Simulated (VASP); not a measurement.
# PdRu2W under several levels and settings, part 2 of 4

Several runs on PdRu2W, each with its own level, job or cell. The cell is invented: it takes the structure of a Materials Project entry for MoPdRu2 (space group 187 there), with some of its atoms replaced by other elements, volume scaled by an estimate. It may not be a known or stable phase.

VASP 6.6.1, plane waves and PAW; the level of theory is named at each step.

So far, pressure (GPa): step 2 (relaxation of the start cell) 0.00937.

## (3) Reference run

Level of this step: PBE; plane waves and PAW (W, Pd, Ru_pv); invented cell (VASP).

A single point writes out density, ELF and potential.

The input, INCAR:

```
SYSTEM = PdRu2W
PREC = Accurate
ENCUT = 400
EDIFF = 1E-06
NELM = 100
ISMEAR = -1
SIGMA = 0.05
LREAL = .FALSE.
ALGO = Normal
GGA = PE
NBANDS = 28
LORBIT = 11
LWAVE = .FALSE.
LCHARG = .TRUE.
ISIF = 2
LELF = .TRUE.
LVHAR = .TRUE.
```

The input, POSCAR:

```
PdRu2W
1.0
    2.7670797416      0.0000000000      0.0000000000
   -1.3835398708      2.3963616830      0.0000000000
    0.0000000000      0.0000000000      8.9016354827
W Pd Ru
1 1 2
Direct
    0.0000000000      0.0000000000      0.0000000000
    0.0000000000      0.0000000000      0.5000000000
    0.6666666700      0.3333333300      0.2426002180
    0.6666666700      0.3333333300      0.7573997820
```

The input, KPOINTS:

```
Automatic mesh
0
Gamma
9 9 3
0 0 0
```

Potentials, in the order of the species: W, Pd and Ru_pv (PBE family, release 64).

The run is started by

```
$ mpirun -np 2 vasp_std
```

Log:

```text
[banner, memory and clock lines left out]
running    2 mpi-ranks, on    1 nodes
 distrk:  each k-point on    2 cores,    1 groups
 distr:  one band on    1 cores,    2 groups

 POSCAR found type information on POSCAR W PdRu
 POSCAR found :  3 types and       4 ions
 LDA part: xc-table for (Slater+PW92), standard interpolation
 POSCAR, INCAR and KPOINTS ok, starting setup
 FFT: planning ... GRIDC
 FFT: planning ... GRID_SOFT
 FFT: planning ... GRID
 WAVECAR not read
 entering main loop
       N       E                     dE             d eps       ncg     rms          rms(c)
DAV:   1     0.333317865728E+03    0.33332E+03   -0.22115E+04  1504   0.132E+03
DAV:   2    -0.262262853406E+02   -0.35954E+03   -0.34763E+03  1436   0.403E+02
DAV:   3    -0.386171700862E+02   -0.12391E+02   -0.11623E+02  1624   0.745E+01
DAV:   4    -0.388790632778E+02   -0.26189E+00   -0.26122E+00  1500   0.100E+01
DAV:   5    -0.388862078436E+02   -0.71446E-02   -0.71410E-02  1764   0.155E+00    0.281E+01
DAV:   6    -0.399532431439E+02   -0.10670E+01   -0.33412E+01  1648   0.389E+01    0.188E+01
DAV:   7    -0.373571600168E+02    0.25961E+01   -0.21295E+01  1676   0.299E+01    0.896E+00
DAV:   8    -0.365874440246E+02    0.76972E+00   -0.56898E+00  1676   0.163E+01    0.573E+00
DAV:   9    -0.363717333306E+02    0.21571E+00   -0.16947E+00  1572   0.971E+00    0.209E+00
DAV:  10    -0.363563623747E+02    0.15371E-01   -0.20108E-01  1464   0.362E+00    0.102E+00
DAV:  11    -0.363486309893E+02    0.77314E-02   -0.38261E-02  1556   0.180E+00    0.264E-01
DAV:  12    -0.363484858622E+02    0.14513E-03   -0.18062E-03  1496   0.276E-01    0.123E-01
DAV:  13    -0.363484019743E+02    0.83888E-04   -0.47021E-04  1576   0.170E-01    0.263E-02
DAV:  14    -0.363484027328E+02   -0.75846E-06   -0.33411E-05  1532   0.394E-02    0.796E-03
DAV:  15    -0.363484029815E+02   -0.24871E-06   -0.25463E-06  1128   0.116E-02
   1 F= -.36348403E+02 E0= -.36328943E+02  d E =-.389194E-01
```

Run time: 7 s. Hardware: 2 MPI ranks of AMD EPYC 9R45, shared host; peak memory 0.23 GiB; 13 s of CPU time.

OUTCAR, selected parts (step 3):

```text
  LATTYP: Found a hexagonal cell.
 ALAT       =     2.7670797416
 C/A-ratio  =     3.2169782999

The static configuration has the point symmetry D_3h.

 Found     24 irreducible k-points:

   ENCUT  =  400.0 eV  29.40 Ry    5.42 a.u.   4.51  4.51 14.52*2*pi/ulx,y,z

   NELECT =      44.0000    total number of electrons

 E-fermi :  10.1260

 k-point     1 :       0.0000    0.0000    0.0000
  band No.  band energies     occupation
    ...
     19       8.7470      2.00000
     20       8.7470      2.00000
     21       9.0503      2.00000
     22       9.2334      2.00000
     23       9.2334      2.00000
     24      10.3385      0.02814
     25      10.3385      0.02814
     26      11.3360      0.00000
     27      11.4464      0.00000
     28      11.4464      0.00000

 k-point     2 :       0.1111    0.0000    0.0000
  band No.  band energies     occupation
    ...
     20       8.7395      2.00000
     21       8.9337      2.00000
     22       9.3305      2.00000
     23       9.4524      2.00000
     24       9.4705      2.00000
     25      10.2862      0.07801
     26      11.5784      0.00000
     27      11.5920      0.00000
     28      11.7024      0.00000

  Total       -0.0120990     -0.0120990     -0.0362120      0.0000000      0.0000000      0.0000000
  in kB       -0.3284105     -0.3284106     -0.9829226      0.0000000      0.0000000      0.0000000
  external PRESSURE =      -0.5465812 kB  Pullay stress =       0.0000000 kB

  energy-cutoff  :      400.00
  volume of cell :       59.03
      direct lattice vectors                 reciprocal lattice vectors
     2.767079742  0.000000000  0.000000000     0.361391826  0.208649639  0.000000000
    -1.383539871  2.396361683  0.000000000     0.000000000  0.417299278  0.000000000
     0.000000000  0.000000000  8.901635483     0.000000000  0.000000000  0.112338907

 POSITION                                       TOTAL-FORCE (eV/Angst)
 -----------------------------------------------------------------------------------
      0.00000      0.00000      0.00000         0.000000      0.000000     -0.000000
      0.00000      0.00000      4.45082         0.000000      0.000000     -0.000000
      1.38354      0.79879      2.15954        -0.000000     -0.000000      0.005650
      1.38354      0.79879      6.74210        -0.000000     -0.000000     -0.005650
 -----------------------------------------------------------------------------------
    total drift:                               -0.000026      0.000018      0.000000

  FREE ENERGIE OF THE ION-ELECTRON SYSTEM (eV)
  ---------------------------------------------------
  free  energy   TOTEN  =       -36.3484029815 eV

  energy  without entropy=      -36.3094836091  energy(sigma->0) =      -36.32894330

 total charge
# of ion       s       p       d       tot
------------------------------------------
    1        0.715   0.712   4.243   5.670
    2        0.515   0.505   8.453   9.472
    3        0.384   6.250   5.977  12.611
    4        0.384   6.250   5.977  12.611
--------------------------------------------------
tot          1.998  13.717  24.650  40.365

[... 3 parts as in an earlier step ...]

[... 7 further parts left out ...]
```

This step gave:

| Item | Value |
| --- | --- |
| SCF cycles | 15 |
| pressure | -0.05466 GPa |

Valence density in the ac plane at fractional y = 0.000, with atoms of W and Pd within 0.2 Å of it. It is the smooth field of the valence electrons, not physical close to the nuclei.

Ten steps, logarithmic in the rise over the least value, from '0' (0.2 e/Å³) to '9' (5.8 e/Å³), each cell a mean:
```
54444322234444
44433222223344
33322222222233
22223333333222
12234555554322
12234566654322
11234556554321
11112333332111
22211100011122
66543100013456
88765311135678
99976421246799
99875321235789
77654210124567
44322100012234
11111222221111
11123455543211
11234566654321
12234566654322
22233444443322
22222233322222
44332222222334
44443322233444
55444332334445
```
Columns run along a (2.8 Å), rows up along c (8.9 Å). Atoms in or near the plane, at fractional coordinates: W at (0.00, 0.00), Pd at (0.00, 0.50).

Electrostatic potential energy in the ac plane at fractional y = 0.000, with atoms of W and Pd within 0.2 Å of it. With pseudopotentials it is smooth inside the atoms' cores, unlike the true potential.

Ten even steps from '_' (-60 eV) to '@' (2 eV), each cell a mean:
```
====++**##%%%%@@%%%%##**++==
******##%%%%@@@@@@%%%%##****
%%%%%%%%@@@@@@@@@@@@@@%%%%%%
@@@@@@@@@@@@%%%%%%@@@@@@@@@@
@@@@@@@@%%##**++**##%%@@@@@@
@@@@@@@@##++======++##@@@@@@
@@@@@@@@%%**++++++**%%@@@@@@
@@@@@@@@@@@@%%%%%%@@@@@@@@@@
@@@@@@@@@@@@@@@@@@@@@@@@@@@@
++++**%%@@@@@@@@@@@@@@%%**++
____..--**@@@@@@@@@@**--..__
______..==%%@@@@@@%%==..____
______::++%%@@@@@@%%++::____
::::==**%%@@@@@@@@@@%%**==::
##%%%%@@@@@@@@@@@@@@@@@@%%%%
@@@@@@@@@@@@@@@@@@@@@@@@@@@@
@@@@@@@@%%####**####%%@@@@@@
@@@@@@@@##**++==++**##@@@@@@
@@@@@@@@##**++==++**##@@@@@@
@@@@@@@@@@%%######%%@@@@@@@@
%%%%@@@@@@@@@@@@@@@@@@@@@@%%
**####%%%%@@@@@@@@@@%%%%####
++++++**##%%@@@@@@%%##**++++
======++**##%%@@%%##**++====
```
Columns run along a (2.8 Å; values clipped at the 3rd and 97th percentile), rows up along c (8.9 Å). Atoms in or near the plane, at fractional coordinates: W at (0.00, 0.00), Pd at (0.00, 0.50).

ELF in the ac plane at fractional y = 0.000, with atoms of W and Pd within 0.2 Å of it. It is the smooth field of the valence electrons, not physical close to the nuclei.

Ten even steps from '_' (0.00) to '@' (0.43), each cell a mean:
```
______..--**%%@@%%**--..____
..::::--++**%%@@%%**++--::::
++++**####%%%%%%%%%%####**++
##%%%%%%##****++****##%%%%%%
####**********************##
##**++++++##%%%%%%##++++++**
####**++++**##%%##**++++**##
##****++++++++++++++++++****
++++++++++==========++++++++
==++****++++======++++****++
__..::==**++==++==++**==::..
______::++**++++++**++::____
______--++**++++++**++--____
::--==****++==++==++****==--
++++**++++++======++++++**++
******++++==========++++****
####**++++++**##**++++++**##
##**++++++##%%%%%%##++++++**
####**++++**######**++++**##
%%%%####****++++++****####%%
**####%%%%####**####%%%%####
--====++**##%%@@%%##**++====
______::==**%%@@%%**==::____
________--**%%@@%%**--______
```
Columns run along a (2.8 Å), rows up along c (8.9 Å). Atoms in or near the plane, at fractional coordinates: W at (0.00, 0.00), Pd at (0.00, 0.50).

In this run the pressure is -0.05 GPa, small enough to go on.

## (4) Relaxing cell and atoms (SCAN + D4 + U + SOC, through ASE)

This step: SCAN with D4, DFT+U (Pd d 5 eV, Ru d 6 eV, W d 6.2 eV), spin-orbit coupling, spin-polarised from an antiferromagnetic start; plane waves and PAW (W, Pd, Ru_pv); invented cell (VASP 6.6.1).

The start need not lie at this functional's minimum. ISIF = 3 frees volume, shape and positions, and EDIFFG sets the threshold on forces and stress at which the search stops. SCAN adds the kinetic-energy density; it is numerically more delicate than r2SCAN. A dispersion term adds the long-range attraction that semilocal functionals lack. D4 lets the coefficients depend on atomic charges too. Spin-orbit coupling needs spinors and the noncollinear program, where each band holds one electron. A Hubbard U penalises fractional filling of the localised shell, which semilocal functionals favour.

The input, run.py:

```python
import numpy as np
from ase.calculators.vasp import Vasp
from ase.io import read

atoms = read('PdRu2W.xyz')

calc = Vasp(
    xc='scan',
    pp='PBE',
    prec='Accurate',
    encut=400,
    ediff=1e-06,
    nelm=100,
    ismear=0,
    sigma=0.05,
    lreal=False,
    algo='Normal',
    ivdw=13,
    lasph=True,
    lnoncollinear=True,
    nbands=56,
    gga_compat=False,
    lsorbit=True,
    lorbmom=True,
    isym=-1,
    ldau=True,
    ldautype=4,
    ldaul=[2, 2, 2],
    ldauu=[6.2, 5.0, 6.0],
    ldauj=[0.9, 1.0, 0.9],
    ldauprint=1,
    lmaxmix=4,
    lorbit=11,
    lwave=False,
    lcharg=False,
    kpar=2,
    ibrion=2,
    nsw=60,
    isif=3,
    ediffg=-0.01,
    pp_version='64',
    setups={'W': '', 'Pd': '', 'Ru': '_pv'},
    kpts=(7, 7, 2),
    gamma=True,
    txt='vasp.out',
    custom={'MAGMOM': '0 0 0 0 0 0 0.577 0.577 0.577 -0.577 -0.577 -0.577'},
)
atoms.calc = calc

print("energy (eV):", round(atoms.get_potential_energy(), 6))
print("Fermi level (eV):", round(calc.get_fermi_level(), 4))
print("forces (eV/A):")
print(np.round(atoms.get_forces(), 4))
print("stress (GPa, Voigt, tension positive):", np.round(atoms.get_stress() * 160.21766, 3))
print("cell (A, degrees):", np.round(atoms.cell.cellpar(), 4))
print("volume (A^3):", round(atoms.get_volume(), 4))
print("positions:")
print(np.round(atoms.get_scaled_positions(), 5))
```

The input, PdRu2W.xyz:

```xyz
4
Lattice="2.7670797416 0.0000000000 0.0000000000 -1.3835398708 2.3963616830 0.0000000000 0.0000000000 0.0000000000 8.9016354827" Properties=species:S:1:pos:R:3 pbc="T T T"
W      0.0000000000      0.0000000000      0.0000000000
Pd     0.0000000000      0.0000000000      4.4508177414
Ru     1.3835398846      0.7987872197      2.1595387087
Ru     1.3835398846      0.7987872197      6.7420967740
```

The run is started by

```
$ export ASE_VASP_COMMAND="mpirun -np 2 vasp_ncl"
$ python run.py
```

Run time: 11 min. Hardware: 2 MPI ranks.

The INCAR that ASE wrote:

```
ENCUT = 400.000000
SIGMA = 0.050000
EDIFF = 1.00e-06
EDIFFG = -1.00e-02
ALGO = Normal
METAGGA = SCAN
PREC = Accurate
IBRION = 2
ISIF = 3
ISMEAR = 0
ISYM = -1
KPAR = 2
LDAUPRINT = 1
LDAUTYPE = 4
LMAXMIX = 4
LORBIT = 11
NBANDS = 56
NELM = 100
NSW = 60
IVDW = 13
LDAUL = 2 2 2
LDAUU = 6.2 5.0 6.0
LDAUJ = 0.9 1.0 0.9
LASPH = .TRUE.
LCHARG = .FALSE.
LDAU = .TRUE.
LWAVE = .FALSE.
LSORBIT = .TRUE.
LNONCOLLINEAR = .TRUE.
GGA_COMPAT = .FALSE.
LORBMOM = .TRUE.
LREAL = .FALSE.
MAGMOM = 0 0 0 0 0 0 0.577 0.577 0.577 -0.577 -0.577 -0.577  # <Custom ASE key>
```

ASE turned this into the KPOINTS:

```
KPOINTS created by Atomic Simulation Environment
0
Gamma
7 7 2
0 0 0
```

VASP's own log, vasp.out:

```text

```

The run was cut off at its time limit.

More ranks or a longer limit would be the way on.

(Continued in part 3 of 4.)

[Lines on the potential files, build, host, timing and source positions are cut from VASP's logs without a mark.]

[Logs are printed without paths, hosts, clocks, repeated set-up lines and the standing remarks that a program may print on its own settings, such as how far it seeks lower states.]

[Hosts, paths, dates, database ids (printed as entryN), source tags and the programs' standing remarks are cut or masked in the printed files.]

[A measured line is paired with the nearest computed mode of its activity, which favours agreement.]

[In band tables of VASP the shares of atoms and orbitals are scaled to a sum of 1 inside the atoms' spheres.]
